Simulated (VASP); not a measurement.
**CsI: input slips in a relaxation and what they do**

Some relaxations of CsI get a fault in the input on purpose. Which of them show, and how? The starting structure is a measured crystal structure from the Crystallography Open Database.

Program: VASP 6.6.1. Level of theory: Kohn-Sham DFT with plane waves and PAW; PBEsol. Results are calculated unless marked as measured.

## Step 1: Set-up

The structure is cubic, space group Pm-3m (No. 221). The conventional cell has a = 4.567 Å, b = 4.567 Å, c = 4.567 Å, α = 90.00°, β = 90.00°, γ = 90.00°. Nearest to Cs lie 8 I at 3.95 Å. Nearest to I lie 8 Cs at 3.95 Å. Farther neighbours and most contacts between anions are not listed.

Coordinates:

```xyz
2
Lattice="4.5667 0.0000 0.0000 0.0000 4.5667 0.0000 0.0000 0.0000 4.5667" Properties=species:S:1:pos:R:3 pbc="T T T"
Cs    0.0000    0.0000    0.0000
I     2.2833    2.2833    2.2833
```

## Step 2: Reference relaxation

This run starts from the cell of an earlier relaxation, which isn't shown; the restart sets up the plane waves anew.

File INCAR:

```
SYSTEM = CsI
PREC = Accurate
ENCUT = 450
EDIFF = 1E-06
NELM = 100
ISMEAR = 0
SIGMA = 0.03
LREAL = .FALSE.
ALGO = Normal
GGA = PS
NBANDS = 14
LORBIT = 11
LWAVE = .FALSE.
LCHARG = .FALSE.
KPAR = 2
IBRION = 2
NSW = 50
ISIF = 3
EDIFFG = -0.01
```

File POSCAR:

```
CsI
1.0
    4.5142836982      0.0000000000      0.0000000000
    0.0000000000      4.5142836982      0.0000000000
    0.0000000000      0.0000000000      4.5142836982
Cs I
1 1
Direct
    0.0000000000      0.0000000000      0.0000000000
    0.5000000000      0.5000000000      0.5000000000
```

File KPOINTS:

```
Automatic mesh
0
Gamma
6 6 6
0 0 0
```

The projector-augmented-wave data sets are Cs_sv and I (PBE family, release 64).

Command:

```
$ mpirun -np 2 vasp_std
```

The program printed:

```text
[banner, memory and clock lines left out]
running    2 mpi-ranks, on    1 nodes
 distrk:  each k-point on    1 cores,    2 groups
 distr:  one band on    1 cores,    1 groups

 POSCAR found type information on POSCAR CsI
 POSCAR found :  2 types and       2 ions
|                                                                             |
|               ----> ADVICE to this user running VASP <----                  |
|                                                                             |
|     You enforced a specific xc type in the INCAR file but a different       |
|     [... a line on the potential file left out ...]
|     I HOPE YOU KNOW WHAT YOU ARE DOING!                                     |
|                                                                             |

 LDA part: xc-table for (Slater+PW92), standard interpolation
 POSCAR, INCAR and KPOINTS ok, starting setup
 FFT: planning ... GRIDC
 FFT: planning ... GRID_SOFT
 FFT: planning ... GRID
 WAVECAR not read
 entering main loop
       N       E                     dE             d eps       ncg     rms          rms(c)
DAV:   1     0.808199935737E+02    0.80820E+02   -0.55285E+03   560   0.834E+02
DAV:   2     0.796168961663E+00   -0.80024E+02   -0.73531E+02   800   0.139E+02
DAV:   3    -0.582114632069E+01   -0.66173E+01   -0.65989E+01   734   0.457E+01
DAV:   4    -0.590448374426E+01   -0.83337E-01   -0.83330E-01   710   0.636E+00
DAV:   5    -0.590539145313E+01   -0.90771E-03   -0.90770E-03   740   0.617E-01    0.141E+00
DAV:   6    -0.579629775359E+01    0.10909E+00   -0.90563E-02   668   0.160E+00    0.949E-01
DAV:   7    -0.577261078331E+01    0.23687E-01   -0.83862E-02   674   0.149E+00    0.497E-01
DAV:   8    -0.577484381339E+01   -0.22330E-02   -0.99822E-03   608   0.556E-01    0.731E-02
DAV:   9    -0.577472078063E+01    0.12303E-03   -0.48891E-04   728   0.131E-01    0.458E-02
DAV:  10    -0.577477113229E+01   -0.50352E-04   -0.17101E-04   614   0.647E-02    0.345E-02
DAV:  11    -0.577476396264E+01    0.71696E-05   -0.42965E-05   698   0.313E-02    0.765E-03
DAV:  12    -0.577476402266E+01   -0.60019E-07   -0.35897E-06   638   0.124E-02
   1 F= -.57747640E+01 E0= -.57747640E+01  d E =-.577476E+01
 curvature:   0.00 expect dE= 0.000E+00 dE for cont linesearch  0.000E+00
 trial: gam= 0.00000 g(F)=  0.000E+00 g(S)=  0.396E-06 ort = 0.000E+00 (trialstep = 0.100E+01)
 search vector abs. value=  0.396E-06
 reached required accuracy - stopping structural energy minimisation
```

Run time: 9.4 s. Hardware: 2 MPI ranks of Intel Xeon Platinum 8488C (Sapphire Rapids), shared host; peak memory 0.34 GiB; 13 s of CPU time.

Lines that name or quote the potential files are left out of all logs, and their timing lines are given in words.

OUTCAR, selected parts (step 2):

```text
ion  position               nearest neighbor table
   1  0.000  0.000  0.000-
   2  0.500  0.500  0.500-

  LATTYP: Found a simple cubic cell.
 ALAT       =     4.5142836982

 Subroutine GETGRP returns: Found 48 space group operations
 (whereof 48 operations were pure point group operations)

The static configuration has the point symmetry O_h .

 Found     20 irreducible k-points:

   k-points           NKPTS =     20   k-points in BZ     NKDIM =     20   number of bands    NBANDS=     14

   dimension x,y,z NGX =    32 NGY =   32 NGZ =   32
   dimension x,y,z NGXF=    64 NGYF=   64 NGZF=   64

   ENCUT  =  450.0 eV  33.07 Ry    5.75 a.u.   7.81  7.81  7.81*2*pi/ulx,y,z

   NELECT =      16.0000    total number of electrons

 k-points in reciprocal lattice and weights: Automatic mesh
   0.00000000  0.00000000  0.00000000       0.005
   0.16666667  0.00000000  0.00000000       0.028
   0.33333333  0.00000000  0.00000000       0.028
   0.50000000  0.00000000  0.00000000       0.014
   0.16666667  0.16666667  0.00000000       0.056
   0.33333333  0.16666667  0.00000000       0.111
   0.50000000  0.16666667  0.00000000       0.056
   0.33333333  0.33333333  0.00000000       0.056
   0.50000000  0.33333333  0.00000000       0.056
[...]
0.50000000  0.50000000  0.33333333       0.028
   0.50000000  0.50000000  0.50000000       0.005

 average (electrostatic) potential at core
       1 -48.8229       2 -92.8576

 E-fermi :   1.0697

 k-point     1 :       0.0000    0.0000    0.0000
  band No.  band energies     occupation
    ...
      4      -6.0905      2.00000
      5      -6.0905      2.00000
      6       0.8235      2.00000
      7       0.8235      2.00000
      8       0.8235      2.00000
      9       4.7228      0.00000
     10       4.9274      0.00000
     11       4.9274      0.00000
     12       8.7235      0.00000
     13       8.7235      0.00000
    ...

 k-point     2 :       0.1667    0.0000    0.0000
  band No.  band energies     occupation
    ...
      4      -6.0719      2.00000
      5      -6.0719      2.00000
      6       0.3035      2.00000
      7       0.7784      2.00000
      8       0.7784      2.00000
      9       5.1004      0.00000
     10       5.3009      0.00000
     11       5.6150      0.00000
     12       8.6325      0.00000
     13       8.6325      0.00000
    ...

 k-point     3 :       0.3333    0.0000    0.0000
  band No.  band energies     occupation
    ...
      4      -6.0339      2.00000
      5      -6.0339      2.00000
      6      -0.4652      2.00000
      7       0.6851      2.00000
      8       0.6851      2.00000
      9       5.5794      0.00000
     10       6.5113      0.00000
     11       7.0110      0.00000
     12       8.3715      0.00000
     13       8.6687      0.00000
    ...

  Total       -0.0023380     -0.0023380     -0.0023380      0.0000000      0.0000000     -0.0000000
  in kB       -0.0407185     -0.0407185     -0.0407185      0.0000000      0.0000000     -0.0000000
  external PRESSURE =      -0.0407185 kB  Pullay stress =       0.0000000 kB

  energy-cutoff  :      450.00
  volume of cell :       92.00
      direct lattice vectors                 reciprocal lattice vectors
     4.514283698  0.000000000  0.000000000     0.221519086  0.000000000  0.000000000
     0.000000000  4.514283698  0.000000000     0.000000000  0.221519086  0.000000000
     0.000000000  0.000000000  4.514283698     0.000000000  0.000000000  0.221519086

 POSITION                                       TOTAL-FORCE (eV/Angst)
 -----------------------------------------------------------------------------------
      0.00000      0.00000      0.00000         0.000000      0.000000      0.000000
      2.25714      2.25714      2.25714         0.000000      0.000000      0.000000
 -----------------------------------------------------------------------------------
    total drift:                                0.000000      0.000000     -0.000000

  FREE ENERGIE OF THE ION-ELECTRON SYSTEM (eV)
  ---------------------------------------------------
  free  energy   TOTEN  =        -5.7747640227 eV

  energy  without entropy=       -5.7747640227  energy(sigma->0) =       -5.77476402

 reached required accuracy - stopping structural energy minimisation

 total charge
# of ion       s       p       d       tot
------------------------------------------
    1        1.849   4.686   0.033   6.568
    2        1.495   2.824   0.002   4.321
--------------------------------------------------
tot          3.344   7.511   0.035  10.890

[... 3 further parts left out ...]
```

The PAW data sets were made with PBE, which is usual practice but a small mismatch for other functionals. The run keeps the 48 symmetry operations of its start, so it cannot find a distortion of lower symmetry.

The reference relaxation ends at 45.998 Å³ an atom.

## Step 3: Relaxation with a k mesh far too coarse

A slip made on purpose: a k mesh far too coarse. Against step 2 the input has a 2×2×2 mesh (also changed: NELM, NCORE and KPAR).

Edit INCAR of step 2 so:

```diff
@@ -4,3 +4,3 @@
 EDIFF = 1E-06
-NELM = 100
+NELM = 60
 ISMEAR = 0
@@ -14,3 +14,3 @@
 LCHARG = .FALSE.
-KPAR = 2
+NCORE = 2
 IBRION = 2
```

File POSCAR:

```
CsI
1.0
    4.5667000000      0.0000000000      0.0000000000
    0.0000000000      4.5667000000      0.0000000000
    0.0000000000      0.0000000000      4.5667000000
Cs I
1 1
Direct
    0.0000000000      0.0000000000      0.0000000000
    0.5000000000      0.5000000000      0.5000000000
```

File KPOINTS:

```
Automatic mesh
0
Gamma
2 2 2
0 0 0
```

Command:

```
$ mpirun -np 2 vasp_std
```

The program printed:

```text
[banner, memory and clock lines left out]
running    2 mpi-ranks, on    1 nodes
[...]
[... a notice as in an earlier step ...]

 LDA part: xc-table for (Slater+PW92), standard interpolation
 POSCAR, INCAR and KPOINTS ok, starting setup
[...]
entering main loop
       N       E                     dE             d eps       ncg     rms          rms(c)
DAV:   1     0.862945376221E+02    0.86295E+02   -0.58345E+03   112   0.852E+02
DAV:   2     0.197252608259E+01   -0.84322E+02   -0.76938E+02   156   0.140E+02
DAV:   3    -0.561007236384E+01   -0.75826E+01   -0.75604E+01   154   0.480E+01
DAV:   4    -0.571747775020E+01   -0.10741E+00   -0.10740E+00   154   0.694E+00
[...]
DAV:  10    -0.553994727190E+01   -0.69482E-04   -0.55735E-04   124   0.113E-01    0.629E-02
DAV:  11    -0.553991521457E+01    0.32057E-04   -0.60651E-05   136   0.356E-02    0.273E-02
DAV:  12    -0.553991573435E+01   -0.51978E-06   -0.37557E-06   124   0.103E-02
   1 F= -.55399157E+01 E0= -.55399157E+01  d E =-.553992E+01
[... from here on, the cycles between the ionic steps are left out ...]
   2 F= -.55452280E+01 E0= -.55452280E+01  d E =-.531226E-02
   3 F= -.55467675E+01 E0= -.55467675E+01  d E =-.685175E-02
   4 F= -.55468232E+01 E0= -.55468232E+01  d E =-.690745E-02
[...]
reached required accuracy - stopping structural energy minimisation
```

Wall time 8.4 s (2 MPI ranks); peak memory 0.28 GiB.

Parts of OUTCAR (step 3):

```text
  Total       -0.0001044     -0.0001044     -0.0001044      0.0000000     -0.0000000      0.0000000
  in kB       -0.0016813     -0.0016813     -0.0016813      0.0000000     -0.0000000      0.0000000
  external PRESSURE =      -0.0016813 kB  Pullay stress =       0.0000000 kB

 POSITION                                       TOTAL-FORCE (eV/Angst)
 -----------------------------------------------------------------------------------
      0.00000      0.00000      0.00000         0.000000      0.000000      0.000000
      2.31692      2.31692      2.31692        -0.000000      0.000000      0.000000
 -----------------------------------------------------------------------------------
    total drift:                                0.000000      0.000000     -0.000000

  FREE ENERGIE OF THE ION-ELECTRON SYSTEM (eV)
  ---------------------------------------------------
  free  energy   TOTEN  =        -5.5468231823 eV

  energy  without entropy=       -5.5468231823  energy(sigma->0) =       -5.54682318

[... 1 part as in an earlier step ...]

[... 3 further parts left out ...]
[key lines of the parts left out:]
E-fermi :   0.7178
```

With a k mesh far too coarse the cell ends at 49.750 Å³ an atom, +8.16 % from the reference.

## Step 4: Relaxation with too few ionic steps

A slip made on purpose: too few ionic steps. Against step 2 the input has NSW = 2 (also changed: NELM).

Edit INCAR of step 3 so:

```diff
@@ -14,5 +14,5 @@
 LCHARG = .FALSE.
-NCORE = 2
+KPAR = 2
 IBRION = 2
-NSW = 50
+NSW = 2
 ISIF = 3
```

POSCAR is that of step 3.

File KPOINTS:

```
Automatic mesh
0
Gamma
6 6 6
0 0 0
```

Command:

```
$ mpirun -np 2 vasp_std
```

The program printed:

```text
[banner, memory and clock lines left out]
running    2 mpi-ranks, on    1 nodes
[...]
[... a notice as in an earlier step ...]

 LDA part: xc-table for (Slater+PW92), standard interpolation
 POSCAR, INCAR and KPOINTS ok, starting setup
[...]
entering main loop
       N       E                     dE             d eps       ncg     rms          rms(c)
DAV:   1     0.836154924141E+02    0.83615E+02   -0.55550E+03   560   0.836E+02
DAV:   2     0.873788401309E+00   -0.82742E+02   -0.75555E+02   828   0.141E+02
DAV:   3    -0.581905829408E+01   -0.66928E+01   -0.66668E+01   746   0.453E+01
DAV:   4    -0.590617916232E+01   -0.87121E-01   -0.87112E-01   704   0.644E+00
[...]
DAV:  10    -0.577047352989E+01   -0.54808E-04   -0.17062E-04   620   0.666E-02    0.351E-02
DAV:  11    -0.577046826411E+01    0.52658E-05   -0.28350E-05   698   0.251E-02    0.910E-03
DAV:  12    -0.577046903840E+01   -0.77429E-06   -0.28675E-06   606   0.109E-02
   1 F= -.57704690E+01 E0= -.57704690E+01  d E =-.577047E+01
[...]
N       E                     dE             d eps       ncg     rms          rms(c)
DAV:   1    -0.580123875171E+01   -0.30770E-01   -0.46599E-01   608   0.355E+00    0.729E-01
DAV:   2    -0.577978170234E+01    0.21457E-01   -0.25821E-02   590   0.859E-01    0.330E-01
DAV:   3    -0.577382064542E+01    0.59611E-02   -0.17686E-02   596   0.672E-01    0.178E-01
DAV:   4    -0.577381211892E+01    0.85265E-05   -0.21679E-04   614   0.889E-02    0.177E-01
DAV:   5    -0.577378949325E+01    0.22626E-04   -0.13960E-04   680   0.640E-02    0.602E-02
DAV:   6    -0.577378017540E+01    0.93178E-05   -0.33766E-05   590   0.304E-02    0.484E-02
DAV:   7    -0.577378026761E+01   -0.92210E-07   -0.80855E-07   490   0.526E-03
   2 F= -.57737803E+01 E0= -.57737803E+01  d E =-.331123E-02
 trial-energy change:   -0.003311  1 .order   -0.003276   -0.004258   -0.002293
 step:   1.9615(harm=  2.1664)  dis= 0.00000  next Energy=    -5.774914 (dE=-0.445E-02)
```

Run time: 15 s. Hardware: 2 MPI ranks; peak memory 0.36 GiB.

From OUTCAR (step 4):

```text
  Total       -0.1306112     -0.1306112     -0.1306112     -0.0000000     -0.0000000     -0.0000000
  in kB       -2.2362990     -2.2362990     -2.2362990     -0.0000000     -0.0000000     -0.0000000
  external PRESSURE =      -2.2362990 kB  Pullay stress =       0.0000000 kB

 POSITION                                       TOTAL-FORCE (eV/Angst)
 -----------------------------------------------------------------------------------
      0.00000      0.00000      0.00000        -0.000000      0.000000      0.000000
      2.26999      2.26999      2.26999         0.000000      0.000000      0.000000
 -----------------------------------------------------------------------------------
    total drift:                                0.000000      0.000000     -0.000000

  FREE ENERGIE OF THE ION-ELECTRON SYSTEM (eV)
  ---------------------------------------------------
  free  energy   TOTEN  =        -5.7737802676 eV

  energy  without entropy=       -5.7737802676  energy(sigma->0) =       -5.77378027

[... 1 part as in an earlier step ...]

[... 2 further parts left out ...]
[key lines of the parts left out:]
E-fermi :   0.9976
```

The relaxation used up its 2 ionic steps (NSW) before forces and stress met EDIFFG.

(Continued in part 2 of 2.)

[Lines on the potential files, build, host, timing and source positions are cut from VASP's logs without a mark.]

[Logs are printed without paths, hosts, clocks, repeated set-up lines and the standing remarks that a program may print on its own settings, such as how far it seeks lower states.]

[Hosts, paths, dates, database ids (printed as entryN), source tags and the programs' standing remarks are cut or masked in the printed files.]
